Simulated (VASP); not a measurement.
# LaZn5 (P6/mmm) in VASP: notebook

Runs on LaZn5. Level: PBEsol. Tasks: single point.

Program: VASP 6.6.1. These are calculated values, not measurements. Logs are shortened: lines on timing, memory, paths and dates and some standing lists are left out, and cuts for length are marked.

### 1 The cell of the first run

Symmetry: P6/mmm, No. 191, hexagonal system. The conventional cell has a = 5.465 Å, b = 5.465 Å, c = 4.257 Å, α = 90.00°, β = 90.00°, γ = 120.00°. La (site symmetry 6/mmm) has 18 Zn at 3.16 to 3.46 Å and 2 La at 4.26 Å within 4.3 Å. Zn (site symmetry -6m2) has 9 Zn at 2.65 to 3.16 Å and 3 La at 3.16 Å within 3.5 Å. Within 3.5 Å of Zn (site symmetry mmm) lie 8 Zn at 2.65 to 2.73 Å and 4 La at 3.46 Å.

### 2 Single point, PBEsol

INCAR

```
PREC = Accurate
ENCUT = 520
EDIFF = 1E-6
ISMEAR = 1
SIGMA = 0.1
LREAL = F
LASPH = T
NELM = 100
ALGO = Normal
ISIF = 2
LWAVE = F
LCHARG = F
GGA = PS
NBANDS = 44
```

KPOINTS

```
regular mesh
0
Gamma
  5 5 6
```

POSCAR

```
LaZn5
1.0
    5.4654000000      0.0000000000      0.0000000000
   -2.7327000000      4.7331800000      0.0000000000
    0.0000000000      0.0000000000      4.2574000000
La Zn
1 5
Direct
    0.0000000000      0.0000000000      0.0000000000
    0.3333333333      0.6666666667      0.0000000000
    0.6666666667      0.3333333333      0.0000000000
    0.5000000000      0.0000000000      0.5000000000
    0.5000000000      0.5000000000      0.5000000000
    0.0000000000      0.5000000000      0.5000000000
```

Potentials or basis: VASP PAW PBE potentials, release 64 (La, Zn).

On the command line:

```bash
$ cat potpaw_PBE.64/La/POTCAR potpaw_PBE.64/Zn/POTCAR > POTCAR
$ mpirun -np 1 vasp_std > vasp.out
```

OUTCAR:

```text
PREC = Accurate
   ENCUT = 520
   EDIFF = 1E-6
   ISMEAR = 1
   LREAL = F
   LASPH = T
   NELM = 100
   ISIF = 2
   GGA = PS

 ion  position               nearest neighbor table
   1  0.000  0.000  0.000-   2 3.16   3 3.16   3 3.16   2 3.16   3 3.16   2 3.16
   2  0.333  0.667  0.000-   6 2.65   6 2.65   5 2.65   5 2.65   4 2.65   4 2.65   1 3.16   1 3.16
                             1 3.16
   3  0.667  0.333  0.000-   6 2.65   6 2.65   5 2.65   5 2.65   4 2.65   4 2.65   1 3.16   1 3.16
                             1 3.16
   4  0.500  0.000  0.500-   2 2.65   3 2.65   2 2.65   3 2.65   5 2.73   6 2.73   5 2.73   6 2.73

   5  0.500  0.500  0.500-   2 2.65   3 2.65   2 2.65   3 2.65   6 2.73   6 2.73   4 2.73   4 2.73

   6  0.000  0.500  0.500-   2 2.65   3 2.65   2 2.65   3 2.65   5 2.73   5 2.73   4 2.73   4 2.73

  LATTYP: Found a hexagonal cell.
 ALAT       =     5.4654000000
 C/A-ratio  =     0.7789731767

  Lattice vectors:

 A1 = (   5.4654000000,   0.0000000000,   0.0000000000)
 A2 = (  -2.7327000000,   4.7331800000,   0.0000000000)
 A3 = (   0.0000000000,   0.0000000000,   4.2574000000)

Analysis of symmetry for initial positions (statically):
=====================================================================
 Subroutine PRICEL returns:
 Original cell was already a primitive cell.

 Routine SETGRP: Setting up the symmetry group for a
 hexagonal supercell.

 Subroutine GETGRP returns: Found 24 space group operations
 (whereof 24 operations were pure point group operations)
 out of a pool of 24 trial point group operations.

The static configuration has the point symmetry D_6h.

Analysis of symmetry for dynamics (positions and initial velocities):
=====================================================================
 Subroutine PRICEL returns:
 Original cell was already a primitive cell.

 Routine SETGRP: Setting up the symmetry group for a
 hexagonal supercell.

 Subroutine GETGRP returns: Found 24 space group operations
 (whereof 24 operations were pure point group operations)
 out of a pool of 24 trial point group operations.

The dynamic configuration has the point symmetry D_6h.

 Subroutine INISYM returns: Found 24 space group operations
 (whereof 24 operations are pure point group operations),
 and found     1 'primitive' translations

[... 98 lines left out ...]
   LREAL  =      F    real-space projection
   EDIFFG = 0.1E-04   stopping-criterion for IOM
   NSW    =      0    number of steps for IOM
   IBRION =     -1    ionic relax: 0-MD 1-quasi-New 2-CG
   NFREE  =      0    steps in history (QN), initial steepest desc. (CG)
   ISIF   =      2    stress and relaxation
   ISYM   =      2    0-nonsym 1-usesym 2-fastsym
   POTIM  = 0.5000    time-step for ionic-motion
   TEBEG  =    0.0;   TEEND  =   0.0 temperature during run
   PSTRESS=    0.0 pullay stress
   NELECT =      71.0000    total number of electrons
   NUPDOWN=      -1.0000    fix difference up-down
   EMIN   =  10.00;   EMAX   =-10.00  energy-range for DOS
   EFERMI =   0.00;   METHOD = LEGACY
   ISMEAR =     1;   SIGMA  =   0.10  broadening in eV -4-tet -1-fermi 0-gaus
   EFERMI_NEDOS =   21; number of points for ismear=-14 and -15
   IALGO  =     38    algorithm
   IMIX   =      4    mixing-type and parameters
     AMIX     =   0.40;   BMIX     =  1.00
     AMIX_MAG =   1.60;   BMIX_MAG =  1.00
  volume/ion in A,a.u.               =      18.36       123.87
  Fermi-wavevector in a.u.,A,eV,Ry     =   1.414234  2.672514 27.212421  2.000057
  Thomas-Fermi vector in A             =   2.535797
   LORBIT       =      0    0 simple, 1 ext, 2 COOP (PROOUT), +10 PAW based schemes
   GGA     = PS    functional components
   LHFCALC =     F    Hartree Fock is set to
   AEXX    =    0.0000 exact exchange contribution
   IVDW    =     0    specifies the selected vdW correction
   LEPSILON=     F    determine dielectric tensor
   LRPA    =     F    only Hartree local field effects (RPA)
 non-spin polarized calculation
 Methfessel and Paxton  Order N= 1 SIGMA  =   0.10
  energy-cutoff  :      520.00
  volume of cell :      110.13
 maximum number of plane-waves:      2992
 NGX is ok and might be reduce to    42
   NGX = 21   NGY = 21   NGZ = 15

 number of electron      71.0000035 magnetization

 Free energy of the ion-electron system (eV)
  ---------------------------------------------------
  ext. energy  EPLUGINS =         0.00000000
  ---------------------------------------------------
  free energy    TOTEN  =       -15.07931043 eV

  energy without entropy =      -15.07643545  energy(sigma->0) =      -15.07835210

 E-fermi :   4.4537     XC(G=0): -11.1751

 val. band max:        4.4294169160   @ k =   0.2000   0.2000   0.1667
 cond. band min:       4.4571625633   @ k =   0.4000   0.2000   0.3333
 fundamental gap:      0.0277456473
 Fermi energy:         4.4537378038

 k-point     1 :       0.0000    0.0000    0.0000
  band No.  band energies     occupation
      1     -28.2235      2.00000
      2     -12.0461      2.00000
      3     -12.0461      2.00000
      4     -11.7683      2.00000
      5      -4.8508      2.00000
      6      -3.5177      2.00000
[... 929 lines left out ...]
     43       6.6582      0.00000
     44       6.7087      0.00000

------------------------ aborting loop because EDIFF is reached ----------------------------------------

  FORCE on cell =-STRESS in cart. coord.  units (eV):
  Direction    XX          YY          ZZ          XY          YZ          ZX
  --------------------------------------------------------------------------------------
  -------------------------------------------------------------------------------------
  Total       -2.5961134     -2.5961187     -2.7185534      0.0000000      0.0000000      0.0000000
  in kB      -37.7672027    -37.7672787    -39.5484100      0.0000000      0.0000000      0.0000000
  external PRESSURE =     -38.3609638 kB  Pullay stress =       0.0000000 kB

 VOLUME and BASIS-vectors are now :
 -----------------------------------------------------------------------------
  energy-cutoff  :      520.00
  volume of cell :      110.13
      direct lattice vectors                 reciprocal lattice vectors
     5.465400000  0.000000000  0.000000000     0.182969225  0.105637225  0.000000000
    -2.732700000  4.733180000  0.000000000     0.000000000  0.211274450  0.000000000
     0.000000000  0.000000000  4.257400000     0.000000000  0.000000000  0.234885141

 POSITION                                       TOTAL-FORCE (eV/Angst)
 -----------------------------------------------------------------------------------
      0.00000      0.00000      0.00000        -0.000000      0.000000      0.000000
     -0.00000      3.15545      0.00000        -0.000000     -0.000000      0.000000
      2.73270      1.57773      0.00000         0.000000      0.000000      0.000000
      2.73270      0.00000      2.12870        -0.000000      0.000000      0.000000
      1.36635      2.36659      2.12870        -0.000000      0.000000      0.000000
     -1.36635      2.36659      2.12870        -0.000000      0.000000      0.000000
 -----------------------------------------------------------------------------------
    total drift:                               -0.000000      0.000000      0.000000

  FREE ENERGIE OF THE ION-ELECTRON SYSTEM (eV)
  ---------------------------------------------------
  free  energy   TOTEN  =       -15.0793104300 eV

  energy  without entropy=      -15.0764354523  energy(sigma->0) =      -15.07835210
```

OSZICAR:

```text
N       E                     dE             d eps       ncg     rms          rms(c)
DAV:   1     0.534258609483E+03    0.53426E+03   -0.30943E+04  1792   0.260E+03
DAV:   2     0.660840789324E+02   -0.46817E+03   -0.43953E+03  1936   0.438E+02
DAV:   3    -0.116436957557E+02   -0.77728E+02   -0.75730E+02  1772   0.186E+02
DAV:   4    -0.164243464905E+02   -0.47807E+01   -0.45434E+01  2668   0.406E+01
DAV:   5    -0.166938590684E+02   -0.26951E+00   -0.26669E+00  2924   0.763E+00    0.752E+00
DAV:   6    -0.151494534807E+02    0.15444E+01   -0.14405E+01  2344   0.420E+01    0.589E+00
DAV:   7    -0.151112813474E+02    0.38172E-01   -0.15946E+00  2652   0.131E+01    0.279E+00
DAV:   8    -0.150818798772E+02    0.29401E-01   -0.19051E-01  2664   0.341E+00    0.795E-01
DAV:   9    -0.150790081546E+02    0.28717E-02   -0.23071E-02  2632   0.258E+00    0.191E-01
DAV:  10    -0.150783763494E+02    0.63181E-03   -0.68308E-03  2924   0.924E-01    0.115E-01
DAV:  11    -0.150791131053E+02   -0.73676E-03   -0.54117E-03  3036   0.514E-01    0.846E-02
DAV:  12    -0.150791925547E+02   -0.79449E-04   -0.12507E-03  3108   0.221E-01    0.648E-02
DAV:  13    -0.150792918377E+02   -0.99283E-04   -0.76306E-04  2980   0.183E-01    0.217E-02
DAV:  14    -0.150793107359E+02   -0.18898E-04   -0.27405E-04  3016   0.133E-01    0.111E-02
DAV:  15    -0.150793105701E+02    0.16575E-06   -0.21872E-05  2504   0.331E-02    0.455E-03
DAV:  16    -0.150793104300E+02    0.14008E-06   -0.70978E-06  2520   0.244E-02
   1 F= -.15079310E+02 E0= -.15078352E+02  d E =-.287498E-02
```

Run time: 3 min. Hardware: 1 thread of Intel Xeon 6975P-C (Granite Rapids), shared host; peak memory 0.28 GiB.

Results:

```
Free energy            : -15.0793 eV
Pressure               : -3.8 GPa
Band gap on the k mesh : zero (an odd number of electrons rules out a gap without spin polarisation)
```

Levels at points of the mesh, in eV from the Fermi level:
| k point | band 32 | band 33 | band 34 | band 35 | band 36 | band 37 | band 38 | band 39 | band 40 | band 41 |
| --- | --- | --- | --- | --- | --- | --- | --- | --- | --- | --- |
| (0.00, 0.00, 0.00) | -2.85 | -2.85 | -1.00 | -0.88 | 0.12 | 0.12 | 2.00 | 2.00 | 2.06 | 2.12 |
| (0.00, 0.00, 0.50) | -2.20 | -1.96 | -1.96 | -1.05 | -1.05 | -0.48 | 0.16 | 0.16 | 1.97 | 2.09 |

Caveat: the cell stands under tension; the PAW data sets were made with another functional, which shifts forces and pressure a little; spin-orbit coupling is left out, which moves the levels of the heavy elements.

### 3 Single point, PBEsol

This run uses another cell than the first one, of 19.09 Å³/atom.

INCAR

```
  PREC = Accurate
  ENCUT = 520
  EDIFF = 1E-6
  ISMEAR = 1
  SIGMA = 0.1
  LREAL = F
  LASPH = T
  NELM = 100
  ALGO = Normal
  ISIF = 2
  LWAVE = F
  LCHARG = F
  GGA = PS
  NBANDS = 44
```

KPOINTS is that of step 2.

POSCAR, as its differences from that of step 2:

```diff
@@ -2,5 +2,5 @@
 1.0
-    5.4654000000      0.0000000000      0.0000000000
-   -2.7327000000      4.7331800000      0.0000000000
-    0.0000000000      0.0000000000      4.2574000000
+    5.5373214056      0.0000000000      0.0000000000
+   -2.7686607028      4.7954658270      0.0000000000
+    0.0000000000      0.0000000000      4.3134248458
 La Zn
```

Potentials or basis: VASP PAW PBE potentials, release 64 (La, Zn).

On the command line:

```bash
$ cat potpaw_PBE.64/La/POTCAR potpaw_PBE.64/Zn/POTCAR > POTCAR
$ mpirun -np 1 vasp_std > vasp.out
```

It took 2.5 min on 1 thread of Intel Xeon 6975P-C (Granite Rapids), shared host; peak memory 0.28 GiB.

The run converged. Its results:

| Item | Value |
| --- | --- |
| Free energy | -14.9405 eV |
| Pressure | -6.2 GPa |
| Band gap on the k mesh | zero (an odd number of electrons rules out a gap without spin polarisation) |

Stress tensor (GPa, compression positive):
```
-6.04  0.00  0.00
 0.00 -6.04  0.00
 0.00  0.00 -6.44
```

Levels at points of the mesh, in eV from the Fermi level:
| k point | band 32 | band 33 | band 34 | band 35 | band 36 | band 37 | band 38 | band 39 | band 40 | band 41 |
| --- | --- | --- | --- | --- | --- | --- | --- | --- | --- | --- |
| (0.00, 0.00, 0.00) | -2.79 | -2.79 | -0.94 | -0.88 | 0.11 | 0.11 | 1.88 | 1.88 | 1.94 | 1.99 |
| (0.00, 0.00, 0.50) | -2.09 | -1.85 | -1.85 | -0.97 | -0.97 | -0.57 | 0.07 | 0.07 | 1.85 | 1.97 |

Caveat: the cell stands under tension; the PAW data sets were made with another functional, which shifts forces and pressure a little; spin-orbit coupling is left out, which moves the levels of the heavy elements.

The gap in the log of VASP goes by the Fermi energy; the results here count the filled bands.